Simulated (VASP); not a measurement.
# TaO2 (P4_2/mnm) in VASP: further runs

Runs on TaO2. Level: PBEsol. Tasks: single point.

Program: VASP 6.6.1. These are calculated values, not measurements. Logs are shortened: lines on timing, memory, paths and dates and some standing lists are left out, and cuts for length are marked.

## Step 1: The cell of the first run

It takes space group P4_2/mnm (No. 136, tetragonal). Conventional cell: a = 4.555 Å, b = 4.555 Å, c = 2.965 Å, α = 90.00°, β = 90.00°, γ = 90.00°. Ta (site symmetry mmm) has 6 O at 1.85 to 2.02 Å within 2.4 Å. O (site symmetry m2m) has 3 Ta at 1.85 to 2.02 Å within 2.4 Å.

## Step 2: Single point, PBEsol (strain -0.080 along x and y, +0.040 along z)

Input file INCAR:

```
PREC     = Accurate       # precision mode
ENCUT    = 520            # plane-wave cutoff, eV
EDIFF    = 1E-7           # SCF threshold, eV
ISMEAR   = 0              # smearing method
SIGMA    = 0.15           # smearing width, eV
LREAL    = F              # projectors in reciprocal space
LASPH    = T              # aspherical terms in the spheres
NELM     = 100            # most SCF steps
ALGO     = Normal         # electronic algorithm
ISIF     = 2              # what is computed and relaxed
LWAVE    = F              # write WAVECAR
LCHARG   = F              # write CHGCAR
GGA      = PS             # functional
NBANDS   = 32             # bands
```

Input file KPOINTS:

```
regular mesh
0
Gamma
  10 10 16
```

Input file POSCAR:

```
TaO2
1.0
    4.5548691946      0.0000000000      0.0000000000
    0.0000000000      4.5548691946      0.0000000000
    0.0000000000      0.0000000000      2.9648571051
Ta O
2 4
Direct
    0.0000000000      0.0000000000      0.5000000000
    0.5000000000      0.5000000000      0.0000000000
    0.7134360094      0.2865639906      0.5000000000
    0.2865639906      0.7134360094      0.5000000000
    0.2134360094      0.2134360094      0.0000000000
    0.7865639906      0.7865639906      0.0000000000
```

Potentials or basis: VASP PAW PBE potentials, release 64 (Ta_pv, O).

Started as:

```console
cat potpaw_PBE.64/Ta_pv/POTCAR potpaw_PBE.64/O/POTCAR > POTCAR
mpirun -np 1 vasp_std > vasp.out
```

OUTCAR:

```text
PREC = Accurate
   ENCUT = 520
   EDIFF = 1E-7
   ISMEAR = 0
   LREAL = F
   LASPH = T
   NELM = 100
   ISIF = 2
   GGA = PS

 ion  position               nearest neighbor table
   1  0.000  0.000  0.500-   3 1.85   4 1.85   5 2.02   6 2.02   5 2.02   6 2.02   2 3.55   2 3.55
                             2 3.55   2 3.55   2 3.55   2 3.55   2 3.55   2 3.55
   2  0.500  0.500  0.000-   5 1.85   6 1.85   3 2.02   4 2.02   3 2.02   4 2.02   1 3.55   1 3.55
                             1 3.55   1 3.55   1 3.55   1 3.55   1 3.55   1 3.55
   3  0.713  0.287  0.500-   1 1.85   2 2.02   2 2.02
   4  0.287  0.713  0.500-   1 1.85   2 2.02   2 2.02
   5  0.213  0.213  0.000-   2 1.85   1 2.02   1 2.02
   6  0.787  0.787  0.000-   2 1.85   1 2.02   1 2.02

  LATTYP: Found a simple tetragonal cell.
 ALAT       =     4.5548691946
 C/A-ratio  =     0.6509203620

  Lattice vectors:

 A1 = (   4.5548691946,   0.0000000000,   0.0000000000)
 A2 = (   0.0000000000,   4.5548691946,   0.0000000000)
 A3 = (   0.0000000000,   0.0000000000,   2.9648571051)

Analysis of symmetry for initial positions (statically):
=====================================================================
 Subroutine PRICEL returns:
 Original cell was already a primitive cell.

 Routine SETGRP: Setting up the symmetry group for a
 simple tetragonal supercell.

 Subroutine GETGRP returns: Found 16 space group operations
 (whereof  8 operations were pure point group operations)
 out of a pool of 16 trial point group operations.

The static configuration has the point symmetry D_2h.
 The point group associated with its full space group is D_4h.

Analysis of symmetry for dynamics (positions and initial velocities):
=====================================================================
 Subroutine PRICEL returns:
 Original cell was already a primitive cell.

 Routine SETGRP: Setting up the symmetry group for a
 simple tetragonal supercell.

 Subroutine GETGRP returns: Found 16 space group operations
 (whereof  8 operations were pure point group operations)
 out of a pool of 16 trial point group operations.

The dynamic configuration has the point symmetry D_2h.
 The point group associated with its full space group is D_4h.

 Subroutine INISYM returns: Found 16 space group operations
 (whereof  8 operations are pure point group operations),
 and found     1 'primitive' translations

----------------------------------------------------------------------------------------

                                     Primitive cell

  volume of cell :      61.5114

  direct lattice vectors                    reciprocal lattice vectors
     4.554869195  0.000000000  0.000000000     0.219545273  0.000000000  0.000000000
     0.000000000  4.554869195  0.000000000     0.000000000  0.219545273  0.000000000
     0.000000000  0.000000000  2.964857105     0.000000000  0.000000000  0.337284383

  length of vectors
     4.554869195  4.554869195  2.964857105     0.219545273  0.219545273  0.337284383

  position of ions in fractional coordinates (direct lattice)
     0.000000000  0.000000000  0.500000000
     0.500000000  0.500000000  0.000000000
     0.713436009  0.286563991  0.500000000
     0.286563991  0.713436009  0.500000000
     0.213436009  0.213436009  0.000000000
     0.786563991  0.786563991  0.000000000

  ion indices of the primitive-cell ions
   primitive index   ion index
                 1           1
                 2           2
                 3           3
                 4           4
                 5           5
                 6           6

----------------------------------------------------------------------------------------

 KPOINTS: regular mesh

Automatic generation of k-mesh.
 Grid dimensions read from file:
 generate k-points for:   10   10   16

 Generating k-lattice:

  Cartesian coordinates                     Fractional coordinates (reciprocal lattice)
     0.021954527  0.000000000  0.000000000     0.100000000  0.000000000  0.000000000
     0.000000000  0.021954527  0.000000000     0.000000000  0.100000000  0.000000000
     0.000000000  0.000000000  0.021080274     0.000000000  0.000000000  0.062500000

  Length of vectors
     0.021954527  0.021954527  0.021080274

  Shift w.r.t. Gamma in fractional coordinates (k-lattice)
     0.000000000  0.000000000  0.000000000

 Subroutine IBZKPT returns following result:
 ===========================================

 Found    189 irreducible k-points:

 Following reciprocal coordinates:
            Coordinates               Weight
  0.000000  0.000000  0.000000      1.000000
  0.100000  0.000000  0.000000      4.000000
  0.200000  0.000000  0.000000      4.000000
  0.300000  0.000000  0.000000      4.000000
  0.400000  0.000000  0.000000      4.000000
  0.500000  0.000000  0.000000      2.000000
[... 16 lines left out ...]
  0.100000  0.000000  0.062500      8.000000
  0.200000  0.000000  0.062500      8.000000
 [... further k-points ...]
   k-points           NKPTS =    189   k-points in BZ     NKDIM =    189   number of bands    NBANDS=     32
   number of dos      NEDOS =    301   number of ions     NIONS =      6
   total plane-waves  NPLWV =  31104
   dimension x,y,z NGX =    36 NGY =   36 NGZ =   24
   dimension x,y,z NGXF=    72 NGYF=   72 NGZF=   48
   ions per type =               2   4
   NGX,Y,Z   is equivalent  to a cutoff of  13.14, 13.14, 13.46 a.u.
   NGXF,Y,Z  is equivalent  to a cutoff of  26.28, 26.28, 26.91 a.u.
 SYSTEM =  unknown system
   PREC   = accura    normal or accurate (medium, high low for compatibility)
   ISTART =      0    job   : 0-new  1-cont  2-samecut
   ICHARG =      2    charge: 1-file 2-atom 10-const
   ISPIN  =      1    spin polarized calculation?
   LNONCOLLINEAR =      F non collinear calculations
   LSORBIT =      F    spin-orbit coupling
   LASPH  =      T    aspherical Exc in radial PAW
   ENCUT  =  520.0 eV  38.22 Ry    6.18 a.u.   8.47  8.47  5.51*2*pi/ulx,y,z
   NELM   =    100;   NELMIN=  2; NELMDL= -5     # of ELM steps
   EDIFF  = 0.1E-06   stopping-criterion for ELM
   LREAL  =      F    real-space projection
   EDIFFG = 0.1E-05   stopping-criterion for IOM
   NSW    =      0    number of steps for IOM
   IBRION =     -1    ionic relax: 0-MD 1-quasi-New 2-CG
   NFREE  =      0    steps in history (QN), initial steepest desc. (CG)
   ISIF   =      2    stress and relaxation
   ISYM   =      2    0-nonsym 1-usesym 2-fastsym
   POTIM  = 0.5000    time-step for ionic-motion
   TEBEG  =    0.0;   TEEND  =   0.0 temperature during run
   PSTRESS=    0.0 pullay stress
   NELECT =      46.0000    total number of electrons
   NUPDOWN=      -1.0000    fix difference up-down
   EMIN   =  10.00;   EMAX   =-10.00  energy-range for DOS
   EFERMI =   0.00;   METHOD = LEGACY
   ISMEAR =     0;   SIGMA  =   0.15  broadening in eV -4-tet -1-fermi 0-gaus
   EFERMI_NEDOS =   21; number of points for ismear=-14 and -15
   IALGO  =     38    algorithm
   IMIX   =      4    mixing-type and parameters
     AMIX     =   0.40;   BMIX     =  1.00
     AMIX_MAG =   1.60;   BMIX_MAG =  1.00
  volume/ion in A,a.u.               =      10.25        69.18
  Fermi-wavevector in a.u.,A,eV,Ry     =   1.485966  2.808069 30.042961  2.208095
  Thomas-Fermi vector in A             =   2.599312
   LORBIT       =      0    0 simple, 1 ext, 2 COOP (PROOUT), +10 PAW based schemes
   GGA     = PS    functional components
   LHFCALC =     F    Hartree Fock is set to
   AEXX    =    0.0000 exact exchange contribution
   IVDW    =     0    specifies the selected vdW correction
   LEPSILON=     F    determine dielectric tensor
   LRPA    =     F    only Hartree local field effects (RPA)
 non-spin polarized calculation
 Gauss-broadening in eV      SIGMA  =   0.15
  energy-cutoff  :      520.00
  volume of cell :       61.51
 maximum number of plane-waves:      1674
 NGX is ok and might be reduce to    36
   NGX = 17   NGY = 17   NGZ = 11

 number of electron      45.9999978 magnetization

 Free energy of the ion-electron system (eV)
  ---------------------------------------------------
  ext. energy  EPLUGINS =         0.00000000
  ---------------------------------------------------
  free energy    TOTEN  =       -59.92538815 eV

  energy without entropy =      -59.89324562  energy(sigma->0) =      -59.90931689

 E-fermi :   7.5890     XC(G=0): -12.4631

 val. band max:        7.5852396709   @ k =   0.1000   0.0000   0.2500
 cond. band min:       7.5905895849   @ k =   0.5000   0.3000   0.1875
 fundamental gap:      0.0053499140
 Fermi energy:         7.5889546127

 k-point     1 :       0.0000    0.0000    0.0000
  band No.  band energies     occupation
      1     -29.4041      2.00000
      2     -29.4041      2.00000
      3     -28.7565      2.00000
      4     -28.7565      2.00000
      5     -28.6235      2.00000
      6     -28.5352      2.00000
[... 24 lines left out ...]
     31      14.4260      0.00000
     32      14.4260      0.00000

 k-point     2 :       0.1000    0.0000    0.0000
  band No.  band energies     occupation
      1     -29.3995      2.00000
      2     -29.3989      2.00000
      3     -28.7636      2.00000
      4     -28.7629      2.00000
      5     -28.6213      2.00000
      6     -28.5374      2.00000
[... 24 lines left out ...]
     31      14.4963      0.00000
     32      14.5193      0.00000
[... 733 lines left out ...]
     31      14.3371      0.00000
     32      14.3575      0.00000

 k-point    24 :       0.2000    0.0000    0.0625
  band No.  band energies     occupation
      1     -29.3827      2.00000
      2     -29.3808      2.00000
      3     -28.7780      2.00000
      4     -28.7750      2.00000
      5     -28.6473      2.00000
      6     -28.5775      2.00000
[... 24 lines left out ...]
     31      14.0800      0.00000
     32      14.1197      0.00000

 [... further k-points ...]

------------------------ aborting loop because EDIFF is reached ----------------------------------------

  FORCE on cell =-STRESS in cart. coord.  units (eV):
  Direction    XX          YY          ZZ          XY          YZ          ZX
  --------------------------------------------------------------------------------------
  -------------------------------------------------------------------------------------
  Total       24.9326494     24.9326494      8.4429521      0.0000000      0.0000000      0.0000000
  in kB      649.4166618    649.4166618    219.9121991      0.0000000      0.0000000      0.0000000
  external PRESSURE =     506.2485076 kB  Pullay stress =       0.0000000 kB

 VOLUME and BASIS-vectors are now :
 -----------------------------------------------------------------------------
  energy-cutoff  :      520.00
  volume of cell :       61.51
      direct lattice vectors                 reciprocal lattice vectors
     4.554869195  0.000000000  0.000000000     0.219545273  0.000000000  0.000000000
     0.000000000  4.554869195  0.000000000     0.000000000  0.219545273  0.000000000
     0.000000000  0.000000000  2.964857105     0.000000000  0.000000000  0.337284383

 POSITION                                       TOTAL-FORCE (eV/Angst)
 -----------------------------------------------------------------------------------
      0.00000      0.00000      1.48243        -0.000000      0.000000      0.000000
      2.27743      2.27743      0.00000        -0.000000      0.000000      0.000000
      3.24961      1.30526      1.48243        -1.817900      1.817900     -0.000000
      1.30526      3.24961      1.48243         1.817900     -1.817900      0.000000
      0.97217      0.97217      0.00000        -1.817900     -1.817900      0.000000
      3.58270      3.58270      0.00000         1.817900      1.817900     -0.000000
 -----------------------------------------------------------------------------------
    total drift:                                0.000000     -0.000000     -0.000000

  FREE ENERGIE OF THE ION-ELECTRON SYSTEM (eV)
  ---------------------------------------------------
  free  energy   TOTEN  =       -59.9253881485 eV

  energy  without entropy=      -59.8932456249  energy(sigma->0) =      -59.90931689
```

Run time: 6.7 min. Hardware: 1 thread of Intel Xeon 8259CL, shared host; peak memory 0.39 GiB.

Results:

- Free energy: -59.9254 eV
- Pressure: 50.6 GPa
- Largest force: 2.571 eV/Å
- Band gap on the k mesh: zero (bands 23 and 24 overlap by 3.07 eV)

Forces on the atoms (eV/Å):
```
Ta   0.000  0.000  0.000
Ta   0.000  0.000  0.000
O   -1.818  1.818  0.000
O    1.818 -1.818  0.000
O   -1.818 -1.818  0.000
O    1.818  1.818  0.000
```

Levels at points of the mesh, in eV from the Fermi level:
| k point | band 21 | band 22 | band 23 | band 24 | band 25 | band 26 |
| --- | --- | --- | --- | --- | --- | --- |
| (0.00, 0.00, 0.00) | -4.78 | -4.19 | -1.70 | -1.07 | 0.31 | 0.89 |
| (0.50, 0.00, 0.00) | -4.97 | -4.97 | -0.47 | -0.47 | 2.23 | 2.23 |
| (0.50, 0.50, 0.00) | -5.25 | -5.25 | -1.37 | -1.37 | 1.03 | 1.03 |
| (0.00, 0.00, 0.50) | -5.32 | -5.32 | 1.71 | 1.71 | 1.86 | 1.86 |
| (0.50, 0.00, 0.50) | -5.34 | -5.34 | -0.64 | -0.64 | 2.66 | 2.66 |
| (0.50, 0.50, 0.50) | -4.78 | -4.78 | 0.94 | 0.94 | 1.17 | 1.17 |

Caveat: the cell differs from its parent crystal (strain -0.080 along x and y, +0.040 along z); the stress differs along the axes, from 22 to 65 GPa; the PAW data sets were made with another functional, which shifts forces and pressure a little; spin-orbit coupling is left out, which moves the levels of the heavy elements.

(Continued in part 2 of 3.)

The gap in the log of VASP goes by the Fermi energy; the results here count the filled bands.